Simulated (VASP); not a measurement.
# Na3In (Fm-3m) in VASP: a series of runs, part 2 of 2

VASP 6.6.1.

### 3 Single point, r2SCAN

This run uses another cell than the first one, of 31.01 Å³/atom.

The input, POSCAR:

```
Na3In
1.0
    0.0000000000      3.9584283236      3.9584283236
    3.9584283236      0.0000000000      3.9584283236
    3.9584283236      3.9584283236      0.0000000000
Na In
3 1
Direct
    0.2500000000      0.2500000000      0.2500000000
    0.7500000000      0.7500000000      0.7500000000
    0.5000000000      0.5000000000      0.5000000000
    0.0000000000      0.0000000000      0.0000000000
```

The input, INCAR.step1:

```
SYSTEM = Na3In
PREC     = Accurate       ! precision mode
ENCUT    = 550            ! plane-wave cutoff, eV
ISMEAR   = -1             ! smearing method
SIGMA    = 0.1            ! smearing width, eV
LREAL    = .False.        ! projectors in reciprocal space
LASPH    = .True.         ! aspherical terms in the spheres
NELM     = 120            ! most SCF steps
NBANDS   = 25             ! bands
GGA      = PE             ! functional
ALGO     = Normal         ! electronic algorithm
EDIFF    = 1E-5           ! SCF threshold, eV
LWAVE    = .True.         ! write WAVECAR
LCHARG   = .False.        ! write CHGCAR
GGA_COMPAT= .False.
```

The input, INCAR.step2:

```
SYSTEM = Na3In
PREC     = Accurate       ! precision mode
ENCUT    = 550            ! plane-wave cutoff, eV
EDIFF    = 1E-6           ! SCF threshold, eV
ISMEAR   = -1             ! smearing method
SIGMA    = 0.1            ! smearing width, eV
LREAL    = .False.        ! projectors in reciprocal space
LASPH    = .True.         ! aspherical terms in the spheres
NELM     = 120            ! most SCF steps
ALGO     = Normal         ! electronic algorithm
ISIF     = 2              ! what is computed and relaxed
LWAVE    = .False.        ! write WAVECAR
LCHARG   = .True.         ! write CHGCAR
METAGGA  = R2SCAN         ! meta-GGA
LMIXTAU  = .True.       
LELF     = .True.         ! ELF
LVHAR    = .True.       
NBANDS   = 25             ! bands
ISTART   = 1            
GGA_COMPAT= .False.
```

The input, KPOINTS:

```
Automatic mesh
0
Gamma
  5 5 5
  0 0 0
```

Potentials or basis: VASP PAW PBE potentials, release 64 (Na_pv, In_d).

Run with:

```sh
> cat potpaw_PBE.64/Na_pv/POTCAR potpaw_PBE.64/In_d/POTCAR > POTCAR
> cp INCAR.step1 INCAR
> mpirun -np 1 vasp_std > vasp.out
> cp INCAR.step2 INCAR
> mpirun -np 1 vasp_std > vasp.out
```

OUTCAR:

```text
SYSTEM = Na3In
   PREC = Accurate
   ENCUT = 550
   EDIFF = 1E-6
   ISMEAR = -1
   LREAL = .False.
   LASPH = .True.
   NELM = 120
   ISIF = 2
   METAGGA = R2SCAN
   ISTART = 1

 ion  position               nearest neighbor table
   1  0.250  0.250  0.250-
   2  0.750  0.750  0.750-
   3  0.500  0.500  0.500-
   4  0.000  0.000  0.000-

  LATTYP: Found a face centered cubic cell.
 ALAT       =     7.9168566472

  Lattice vectors:

 A1 = (   0.0000000000,   3.9584283236,   3.9584283236)
 A2 = (   3.9584283236,   0.0000000000,   3.9584283236)
 A3 = (   3.9584283236,   3.9584283236,   0.0000000000)

Analysis of symmetry for initial positions (statically):
=====================================================================
 Subroutine PRICEL returns:
 Original cell was already a primitive cell.
[... 153 lines left out ...]
  ext. energy  EPLUGINS =         0.00000000
  ---------------------------------------------------
  free energy    TOTEN  =       -33.64869619 eV

  energy without entropy =      -33.57594544  energy(sigma->0) =      -33.61232082

 E-fermi :   1.7446     XC(G=0):  -8.1148

 val. band max:        1.7096224835   @ k =   0.4000   0.2000   0.0000
 cond. band min:       2.0248752121   @ k =   0.4000   0.2000   0.0000
 fundamental gap:      0.3152527286
 Fermi energy:         1.7445599889

 k-point     1 :       0.0000    0.0000    0.0000
  band No.  band energies     occupation
      1     -24.1880      2.00000
      2     -24.1880      2.00000
      3     -24.1880      2.00000
      4     -23.7324      2.00000
      5     -23.7324      2.00000
      6     -23.7324      2.00000
[... 269 lines left out ...]
     24       8.2457      0.00000
     25       9.7525      0.00000

------------------------ aborting loop because EDIFF is reached ----------------------------------------

  FORCE on cell =-STRESS in cart. coord.  units (eV):
  Direction    XX          YY          ZZ          XY          YZ          ZX
  --------------------------------------------------------------------------------------
  -------------------------------------------------------------------------------------
  Total       -0.5841628     -0.5841628     -0.5841628     -0.0000000     -0.0000000     -0.0000000
  in kB       -7.5447724     -7.5447724     -7.5447724     -0.0000000     -0.0000000     -0.0000000
  external PRESSURE =      -7.5447724 kB  Pullay stress =       0.0000000 kB

 VOLUME and BASIS-vectors are now :
 -----------------------------------------------------------------------------
  energy-cutoff  :      550.00
  volume of cell :      124.05
      direct lattice vectors                 reciprocal lattice vectors
     0.000000000  3.958428324  3.958428324    -0.126312758  0.126312758  0.126312758
     3.958428324  0.000000000  3.958428324     0.126312758 -0.126312758  0.126312758
     3.958428324  3.958428324  0.000000000     0.126312758  0.126312758 -0.126312758

 POSITION                                       TOTAL-FORCE (eV/Angst)
 -----------------------------------------------------------------------------------
      1.97921      1.97921      1.97921         0.000000      0.000000      0.000000
      5.93764      5.93764      5.93764        -0.000000     -0.000000     -0.000000
      3.95843      3.95843      3.95843         0.000000      0.000000      0.000000
      0.00000      0.00000      0.00000         0.000000      0.000000      0.000000
 -----------------------------------------------------------------------------------
    total drift:                               -0.000000     -0.000000      0.000000

  FREE ENERGIE OF THE ION-ELECTRON SYSTEM (eV)
  ---------------------------------------------------
  free  energy   TOTEN  =       -33.6486961941 eV

  energy  without entropy=      -33.5759454372  energy(sigma->0) =      -33.61232082
```

OUTCAR.step1:

```text
SYSTEM = Na3In
   PREC = Accurate
   ENCUT = 550
   ISMEAR = -1
   LREAL = .False.
   LASPH = .True.
[... 491 lines left out ...]
      5.93764      5.93764      5.93764        -0.000000     -0.000000      0.000000
      3.95843      3.95843      3.95843        -0.000000     -0.000000     -0.000000
      0.00000      0.00000      0.00000        -0.000000     -0.000000     -0.000000
 -----------------------------------------------------------------------------------
    total drift:                               -0.000000     -0.000000      0.000000

  FREE ENERGIE OF THE ION-ELECTRON SYSTEM (eV)
  ---------------------------------------------------
  free  energy   TOTEN  =        -6.7865496872 eV

  energy  without entropy=       -6.7158757725  energy(sigma->0) =       -6.75121273
```

OSZICAR.step1:

```text
N       E                     dE             d eps       ncg     rms          rms(c)
DAV:   1     0.317174282783E+03    0.31717E+03   -0.18273E+04   500   0.157E+03
DAV:   2     0.155412063407E+02   -0.30163E+03   -0.29663E+03   508   0.417E+02
DAV:   3    -0.620098427508E+01   -0.21742E+02   -0.21626E+02   625   0.135E+02
DAV:   4    -0.680458527754E+01   -0.60360E+00   -0.60332E+00   580   0.247E+01
DAV:   5    -0.683332215831E+01   -0.28737E-01   -0.28735E-01   733   0.479E+00    0.156E+00
DAV:   6    -0.680065395841E+01    0.32668E-01   -0.34849E-02   640   0.294E+00    0.836E-01
DAV:   7    -0.678635747641E+01    0.14296E-01   -0.40346E-02   612   0.194E+00    0.219E-01
DAV:   8    -0.678656586301E+01   -0.20839E-03   -0.47184E-03   585   0.717E-01    0.608E-02
DAV:   9    -0.678655262978E+01    0.13233E-04   -0.47842E-04   692   0.221E-01    0.246E-02
DAV:  10    -0.678654968723E+01    0.29426E-05   -0.40415E-05   463   0.699E-02
   1 F= -.67865497E+01 E0= -.67512127E+01  d E =-.706739E-01
```

Run time: 2.1 min. Hardware: 1 thread of Intel Xeon (Emerald Rapids), shared host; peak memory 0.37 GiB.

What came out:

```yaml
Free_energy: -33.6487 eV
Pressure: -0.8 GPa
Band_gap_on_the_k_mesh: zero (bands 17 and 18 overlap by 1.60 eV)
```

Caveat: the PAW data sets were made with another functional, which shifts forces and pressure a little; spin-orbit coupling is left out, which moves the levels of the heavy elements.

The gap in the log of VASP goes by the Fermi energy; the results here count the filled bands.